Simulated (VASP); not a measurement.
# Zn (Zinc): cell size against the level of theory, part 2 of 3

How close do the usual functionals, with and without dispersion, come to the cell of Zn (Zinc)? LASPH is on for some levels and off for others; the table marks which. The start is a cell from a database of measured crystal structures.

VASP 6.6.1, plane waves and PAW; the level of theory is named at each step.

Still holding for the runs below: The k-mesh is coarse for a metal.

So far. Step 2 (Relaxation with LDA): It ends with forces that vanish by symmetry and a pressure of -0.07 GPa. The volume lies -10.7 % from that of the database's start, which holds the thermal and zero-point expansion of its experiment. LDA is known to overbind. The conventional cell has a = 2.571 and c = 4.785 Å. Step 3 (Relaxation with PBEsol): It ends at 14.27 Å³/atom, -6.9 % from the start, with 0.07 GPa left. The conventional cell has a = 2.608 and c = 4.846 Å.

The database entry behind the starting cell differs from later determinations by our own check (about 0.3 % long), so it need not match the best structure at ambient conditions.

### Step 4. Relaxation with PBE

This step: PBE; plane waves and PAW (Zn) (VASP 6.6.1).

PBE, the usual starting point, adds the gradient of the density.

Contents of INCAR:

```
SYSTEM = Zn
PREC = Accurate
ENCUT = 520
EDIFF = 1E-06
NELM = 100
ISMEAR = -1
SIGMA = 0.05
LREAL = .FALSE.
ALGO = Normal
GGA = PE
NBANDS = 18
LORBIT = 11
LWAVE = .FALSE.
LCHARG = .FALSE.
KPAR = 2
IBRION = 2
NSW = 60
ISIF = 3
EDIFFG = -0.01
```

Contents of POSCAR:

```
Zn
1.0
    2.6700000000      0.0000000000      0.0000000000
   -1.3350000000      2.3122878281      0.0000000000
    0.0000000000      0.0000000000      4.9660000000
Zn
2
Direct
    0.3333333333      0.6666666667      0.2500000000
    0.6666666667      0.3333333333      0.7500000000
```

Contents of KPOINTS:

```
Automatic mesh
0
Gamma
10 10 5
0 0 0
```

PAW data sets: Zn (PBE family, release 64).

The run is started by

```
mpirun -np 2 vasp_std
```

What it wrote:

```text
[banner, memory and clock lines left out]
running    2 mpi-ranks, on    1 nodes
[...]
LDA part: xc-table for (Slater+PW92), standard interpolation
 POSCAR, INCAR and KPOINTS ok, starting setup
[...]
entering main loop
       N       E                     dE             d eps       ncg     rms          rms(c)
DAV:   1     0.108370471812E+03    0.10837E+03   -0.12591E+04  1568   0.213E+03
DAV:   2     0.186328003149E+01   -0.10651E+03   -0.10376E+03  1512   0.298E+02
DAV:   3    -0.241334051398E+01   -0.42766E+01   -0.42628E+01  1736   0.683E+01
DAV:   4    -0.243588653170E+01   -0.22546E-01   -0.22541E-01  1692   0.507E+00
[...]
DAV:   9    -0.223071341757E+01   -0.11974E-04   -0.23932E-04  2046   0.205E-01    0.347E-02
DAV:  10    -0.223071686285E+01   -0.34453E-05   -0.23083E-05  1594   0.574E-02    0.287E-03
DAV:  11    -0.223071671720E+01    0.14565E-06   -0.91767E-08   958   0.363E-03
   1 F= -.22307167E+01 E0= -.22295336E+01  d E =-.223072E+01
[... from here on, the cycles between the ionic steps are left out ...]
   2 F= -.22313845E+01 E0= -.22301654E+01  d E =-.667808E-03
   3 F= -.22313848E+01 E0= -.22301652E+01  d E =-.668104E-03
   4 F= -.22314256E+01 E0= -.22302053E+01  d E =-.408260E-04
 trial-energy change:   -0.000041  1 .order   -0.000032   -0.000063   -0.000001
 step:   1.0148(harm=  1.0241)  dis= 0.00000  next Energy=    -2.231426 (dE=-0.408E-04)
 reached required accuracy - stopping structural energy minimisation
```

The job ended after 32 s (2 MPI ranks of AMD EPYC 7R43, shared host; peak memory 0.24 GiB).

Parts of OUTCAR (step 4):

```text
  Total       -0.0149968     -0.0149968      0.0004893      0.0000000      0.0000000      0.0000000
  in kB       -0.7882982     -0.7882982      0.0257214      0.0000000      0.0000000      0.0000000
  external PRESSURE =      -0.5169583 kB  Pullay stress =       0.0000000 kB

 POSITION                                       TOTAL-FORCE (eV/Angst)
 -----------------------------------------------------------------------------------
     -0.00000      1.53521      1.24444        -0.000000      0.000000      0.000000
      1.32953      0.76760      3.73332         0.000000     -0.000000     -0.000000
 -----------------------------------------------------------------------------------
    total drift:                               -0.000000      0.000000      0.000000

  FREE ENERGIE OF THE ION-ELECTRON SYSTEM (eV)
  ---------------------------------------------------
  free  energy   TOTEN  =        -2.2314256476 eV

  energy  without entropy=       -2.2289850131  energy(sigma->0) =       -2.23020533

[... 2 parts as in an earlier step ...]

[... 2 further parts left out ...]
[key lines of the parts left out:]
E-fermi :   2.9003
```

Step by step:

```tsv
step	energy less that of the first step (eV)	largest force (eV/Å)	pressure (GPa)	volume (Å³)
1	0.0000	0.0000	-0.50	30.66
2	-0.0007	0.0000	0.10	30.45
3	-0.0007	0.0000	0.12	30.44
4	-0.0007	0.0000	-0.05	30.48
```

```tsv
conventional cell, symmetrised	before	after	change
a (Å)	2.670	2.659	-0.4 %
b (Å)	2.670	2.659	-0.4 %
c (Å)	4.966	4.978	+0.2 %
volume (Å³/atom)	15.33	15.24	-0.6 %
```

The relaxed structure:

```cif
data_structure
_symmetry_space_group_name_H-M 'P 1'
_symmetry_Int_Tables_number 1
_cell_length_a 2.6591
_cell_length_b 2.6591
_cell_length_c 4.9778
_cell_angle_alpha 90.000
_cell_angle_beta 90.000
_cell_angle_gamma 120.000
_cell_volume 30.48
loop_
_atom_site_label
_atom_site_type_symbol
_atom_site_fract_x
_atom_site_fract_y
_atom_site_fract_z
_atom_site_occupancy
Zn1 Zn 0.33333 0.66667 0.25000 1
Zn2 Zn 0.66667 0.33333 0.75000 1
```

It ends at 15.24 Å³/atom, -0.6 % from the start, with -0.05 GPa left. The conventional cell has a = 2.659 and c = 4.978 Å.

### Step 5. Relaxation with r2SCAN

This step: r2SCAN; plane waves and PAW (Zn) (VASP 6.6.1).

r2SCAN adds the kinetic-energy density, costs more than a GGA and is run with LASPH.

Edit INCAR of step 4 so:

```diff
@@ -9,3 +9,4 @@
 ALGO = Normal
-GGA = PE
+METAGGA = R2SCAN
+LASPH = .TRUE.
 NBANDS = 18
```

POSCAR is that of step 4.

KPOINTS is that of step 4.

The run is started by

```
mpirun -np 2 vasp_std
```

What it wrote:

```text
[banner, memory and clock lines left out]
running    2 mpi-ranks, on    1 nodes
[...]
[... a notice as in an earlier step ...]

 LDA part: xc-table for (None), standard interpolation
 POSCAR, INCAR and KPOINTS ok, starting setup
[...]
entering main loop
       N       E                     dE             d eps       ncg     rms          rms(c)
DAV:   1     0.923457491726E+02    0.92346E+02   -0.12994E+04  1568   0.219E+03
DAV:   2    -0.160462078626E+02   -0.10839E+03   -0.10561E+03  1512   0.305E+02
DAV:   3    -0.208286290774E+02   -0.47824E+01   -0.47688E+01  1726   0.736E+01
DAV:   4    -0.208555881173E+02   -0.26959E-01   -0.26953E-01  1694   0.567E+00
[...]
DAV:  14    -0.177883866060E+02   -0.10630E-05   -0.77496E-07  1036   0.175E-02    0.267E-04
DAV:  15    -0.177883854468E+02    0.11592E-05   -0.13290E-07   798   0.283E-03    0.382E-04
DAV:  16    -0.177883855113E+02   -0.64489E-07   -0.18182E-08   790   0.244E-03
   1 F= -.17788386E+02 E0= -.17787118E+02  d E =-.177884E+02
[... from here on, the cycles between the ionic steps are left out ...]
   2 F= -.17814993E+02 E0= -.17813617E+02  d E =-.266075E-01
   3 F= -.17815805E+02 E0= -.17814441E+02  d E =-.274198E-01
   4 F= -.17815786E+02 E0= -.17814424E+02  d E =-.274006E-01
   5 F= -.17816216E+02 E0= -.17814863E+02  d E =-.430167E-03
   6 F= -.17816346E+02 E0= -.17814992E+02  d E =-.560297E-03
   7 F= -.17816445E+02 E0= -.17815054E+02  d E =-.658705E-03
   8 F= -.17816405E+02 E0= -.17815039E+02  d E =-.619164E-03
[...]
reached required accuracy - stopping structural energy minimisation
```

Wall time 4.9 min (2 MPI ranks); peak memory 0.25 GiB.

Parts of OUTCAR (step 5):

```text
  Total        0.0091792      0.0091792      0.0036103     -0.0000000      0.0000000      0.0000000
  in kB        0.5082286      0.5082286      0.1998944     -0.0000000      0.0000000      0.0000000
  external PRESSURE =       0.4054505 kB  Pullay stress =       0.0000000 kB

 POSITION                                       TOTAL-FORCE (eV/Angst)
 -----------------------------------------------------------------------------------
     -0.00000      1.51088      1.21980        -0.000000      0.000000     -0.000000
      1.30846      0.75544      3.65940         0.000000     -0.000000      0.000000
 -----------------------------------------------------------------------------------
    total drift:                               -0.000000      0.000000      0.000000

  FREE ENERGIE OF THE ION-ELECTRON SYSTEM (eV)
  ---------------------------------------------------
  free  energy   TOTEN  =       -17.8164052679 eV

  energy  without entropy=      -17.8136726908  energy(sigma->0) =      -17.81503898

[... 2 parts as in an earlier step ...]

[... 2 further parts left out ...]
[key lines of the parts left out:]
E-fermi :   3.1750
```

Relaxation path:

```tsv
step	energy less that of the first step (eV)	largest force (eV/Å)	pressure (GPa)	volume (Å³)
1	0.0000	0.0000	-4.57	30.66
2	-0.0266	0.0000	0.96	28.76
3	-0.0274	0.0000	-0.09	29.04
4	-0.0274	0.0000	-0.17	29.07
5	-0.0278	0.0000	-0.05	29.00
6	-0.0280	0.0000	-0.01	28.97
7	-0.0281	0.0000	0.08	28.90
8	-0.0280	0.0000	0.04	28.94
```

```tsv
conventional cell, symmetrised	before	after	change
a (Å)	2.670	2.617	-2.0 %
b (Å)	2.670	2.617	-2.0 %
c (Å)	4.966	4.879	-1.7 %
volume (Å³/atom)	15.33	14.47	-5.6 %
```

The relaxed structure:

```xyz
2
Lattice="2.6169 0.0000 0.0000 -1.3085 2.2663 0.0000 0.0000 0.0000 4.8792" Properties=species:S:1:pos:R:3 pbc="T T T"
Zn    0.0000    1.5109    1.2198
Zn    1.3085    0.7554    3.6594
```

It ends at 14.47 Å³/atom, -5.6 % from the start, with 0.04 GPa left. The conventional cell has a = 2.617 and c = 4.879 Å.

### Step 6. Relaxation with PBE + D3(BJ)

This step: PBE with D3(BJ); plane waves and PAW (Zn) (VASP 6.6.1).

A dispersion term adds the long-range attraction that semilocal functionals lack. D3 with Becke-Johnson damping keeps a finite attraction at short range.

Edit INCAR of step 5 so:

```diff
@@ -9,4 +9,4 @@
 ALGO = Normal
-METAGGA = R2SCAN
-LASPH = .TRUE.
+GGA = PE
+IVDW = 12
 NBANDS = 18
```

POSCAR is that of step 5.

KPOINTS is that of step 5.

The run is started by

```
mpirun -np 2 vasp_std
```

What it wrote:

```text
[... set-up lines as in an earlier step ...]
 entering main loop
       N       E                     dE             d eps       ncg     rms          rms(c)
[... 11 cycles as in an earlier step ...]
   1 F= -.30286890E+01 E0= -.30275059E+01  d E =-.302869E+01
[...]
2 F= -.30581663E+01 E0= -.30569172E+01  d E =-.294773E-01
[...]
3 F= -.30584527E+01 E0= -.30572083E+01  d E =-.297637E-01
[...]
4 F= -.30593634E+01 E0= -.30581327E+01  d E =-.910691E-03
[...]
5 F= -.30594771E+01 E0= -.30582201E+01  d E =-.102439E-02
[...]
reached required accuracy - stopping structural energy minimisation
```

Wall time 54 s (2 MPI ranks); peak memory 0.26 GiB; 1.8 min of CPU time.

OUTCAR, selected parts (step 6):

```text
 Edisp (eV)   -0.85262

 Edisp (eV)   -0.85357

  Total       0.00133     0.00133    -0.01618     0.00000    -0.00000     0.00000
  in kB       0.07440     0.07440    -0.90230     0.00000    -0.00000     0.00000
  external pressure =       -0.25 kB  Pullay stress =        0.00 kB

 POSITION                                       TOTAL-FORCE (eV/Angst)
 -----------------------------------------------------------------------------------
     -0.00000      1.51042      1.21150         0.000000     -0.000000     -0.000000
      1.30807      0.75521      3.63451        -0.000000      0.000000      0.000000
 -----------------------------------------------------------------------------------
    total drift:                               -0.000000      0.000000      0.000000

  FREE ENERGIE OF THE ION-ELECTRON SYSTEM (eV)
  ---------------------------------------------------
  free  energy   TOTEN  =        -3.0594770946 eV

  energy  without entropy=       -3.0569630622  energy(sigma->0) =       -3.05822008

[... 2 parts as in an earlier step ...]

[... 2 further parts left out ...]
[key lines of the parts left out:]
E-fermi :   3.4302
```

Dispersion corrections of this kind ignore metallic screening and tend to overbind metals.

It ends at 14.36 Å³/atom, -6.3 % from the start, with -0.03 GPa left. The conventional cell has a = 2.616 and c = 4.846 Å. Against plain PBE, the dispersion term moves a by -1.6 % and c by -2.6 %.

### Step 7. Relaxation with r2SCAN + rVV10

This step: r2SCAN with rVV10; plane waves and PAW (Zn) (VASP 6.6.1).

LUSE_VDW switches on a nonlocal correlation term for dispersion.

Edit INCAR of step 6 so:

```diff
@@ -9,4 +9,8 @@
 ALGO = Normal
-GGA = PE
-IVDW = 12
+METAGGA = R2SCAN
+LUSE_VDW = .TRUE.
+IVDW_NL = 2
+BPARAM = 11.95
+CPARAM = 0.0093
+LASPH = .TRUE.
 NBANDS = 18
```

POSCAR is that of step 6.

KPOINTS is that of step 6.

The run is started by

```
mpirun -np 2 vasp_std
```

What it wrote:

```text
[banner, memory and clock lines left out]
running    2 mpi-ranks, on    1 nodes
[...]
|                                                                             |
|               ----> ADVICE to this user running VASP <----                  |
|                                                                             |
|     You have switched on vdW-DFT.                                           |
|     This routine was written and supplied by Jiri Klimes. We recommend      |
|     that you carefully read and cite the following publications:            |
|       J. Klimes, D.R. Bowler, A. Michelides                                 |
|          J. Phys.: Cond Matt. 22 022201 (2010)                              |
|       J. Klimes, D.R. Bowler, A. Michelides                                 |
|          Phys. Rev. B. 83, 195131 (2011)                                    |
|     and references therein.                                                 |
|                                                                             |

[...]
DAV:  14    -0.171002980714E+02   -0.16326E-05   -0.53933E-07  1006   0.139E-02    0.286E-04
Total rVV10 correction in eV:      0.6879884    25.3183584
Total rVV10 correction in eV:      0.6879884    25.3183584
DAV:  15    -0.171002969962E+02    0.10752E-05   -0.11736E-07   792   0.290E-03    0.432E-04
Total rVV10 correction in eV:      0.6879884    25.3183584
Total rVV10 correction in eV:      0.6879884    25.3183584
DAV:  16    -0.171002971609E+02   -0.16471E-06   -0.25701E-08   790   0.295E-03
Total rVV10 correction in eV:      0.6879875    25.3183584
Total rVV10 correction in eV:      0.6879875    25.3183584
Total rVV10 correction in eV:      0.6879881    25.3183584
Total rVV10 correction in eV:      0.6879881    25.3183584
   1 F= -.17100297E+02 E0= -.17099031E+02  d E =-.171003E+02
[... from here on, the cycles between the ionic steps are left out ...]
   2 F= -.17140046E+02 E0= -.17138659E+02  d E =-.397492E-01
   3 F= -.17141490E+02 E0= -.17140118E+02  d E =-.411930E-01
   4 F= -.17141463E+02 E0= -.17140092E+02  d E =-.411654E-01
   5 F= -.17142582E+02 E0= -.17141191E+02  d E =-.111994E-02
   6 F= -.17142915E+02 E0= -.17141463E+02  d E =-.145205E-02
   7 F= -.17142960E+02 E0= -.17141465E+02  d E =-.149720E-02
[...]
reached required accuracy - stopping structural energy minimisation
```

It took 5.9 min on 2 MPI ranks; peak memory 0.43 GiB.

OUTCAR, selected parts (step 7):

```text
  Total        0.0121581      0.0121581      0.0048230      0.0000000     -0.0000000      0.0000000
  in kB        0.6830200      0.6830200      0.2709485      0.0000000     -0.0000000      0.0000000
  external PRESSURE =       0.5456628 kB  Pullay stress =       0.0000000 kB

 POSITION                                       TOTAL-FORCE (eV/Angst)
 -----------------------------------------------------------------------------------
     -0.00000      1.50581      1.21029         0.000000      0.000000      0.000000
      1.30407      0.75291      3.63087        -0.000000     -0.000000     -0.000000
 -----------------------------------------------------------------------------------
    total drift:                               -0.000000      0.000000      0.000000

  FREE ENERGIE OF THE ION-ELECTRON SYSTEM (eV)
  ---------------------------------------------------
  free  energy   TOTEN  =       -17.1429597409 eV

  energy  without entropy=      -17.1399702704  energy(sigma->0) =      -17.14146501

[... 2 parts as in an earlier step ...]

[... 2 further parts left out ...]
[key lines of the parts left out:]
E-fermi :   3.3093
```

It ends at 14.26 Å³/atom, -7.0 % from the start, with 0.05 GPa left. The conventional cell has a = 2.608 and c = 4.841 Å. Against plain r2SCAN, the dispersion term moves a by -0.3 % and c by -0.8 %.

### Step 8. Relaxation with PBE + D4

This step: PBE with D4; plane waves and PAW (Zn) (VASP 6.6.1).

D4 lets the coefficients depend on atomic charges too.

Edit INCAR of step 7 so:

```diff
@@ -9,8 +9,4 @@
 ALGO = Normal
-METAGGA = R2SCAN
-LUSE_VDW = .TRUE.
-IVDW_NL = 2
-BPARAM = 11.95
-CPARAM = 0.0093
-LASPH = .TRUE.
+GGA = PE
+IVDW = 13
 NBANDS = 18
```

POSCAR is that of step 7.

KPOINTS is that of step 7.

The run is started by

```
mpirun -np 2 vasp_std
```

What it wrote:

```text
[... set-up lines as in an earlier step ...]
 entering main loop
       N       E                     dE             d eps       ncg     rms          rms(c)
[... 11 cycles as in an earlier step ...]
   1 F= -.28663305E+01 E0= -.28651473E+01  d E =-.286633E+01
[...]
2 F= -.28835143E+01 E0= -.28822706E+01  d E =-.171839E-01
[...]
3 F= -.28836925E+01 E0= -.28824532E+01  d E =-.173620E-01
[...]
4 F= -.28836892E+01 E0= -.28824490E+01  d E =-.173587E-01
[...]
5 F= -.28840621E+01 E0= -.28828488E+01  d E =-.372928E-03
[...]
6 F= -.28841709E+01 E0= -.28829627E+01  d E =-.481709E-03
[...]
reached required accuracy - stopping structural energy minimisation
```

It took 33 s on 2 MPI ranks; peak memory 0.23 GiB.

[end of part 2 of 3]

[Lines on the potential files, build, host, timing and source positions are cut from VASP's logs without a mark.]

[Logs are printed without paths, hosts, clocks, repeated set-up lines and the standing remarks that a program may print on its own settings, such as how far it seeks lower states.]

[Hosts, paths, dates, database ids (printed as entryN), source tags and the programs' standing remarks are cut or masked in the printed files.]

[A measured line is paired with the nearest computed mode of its activity, which favours agreement.]

[In band tables of VASP the shares of atoms and orbitals are scaled to a sum of 1 inside the atoms' spheres.]
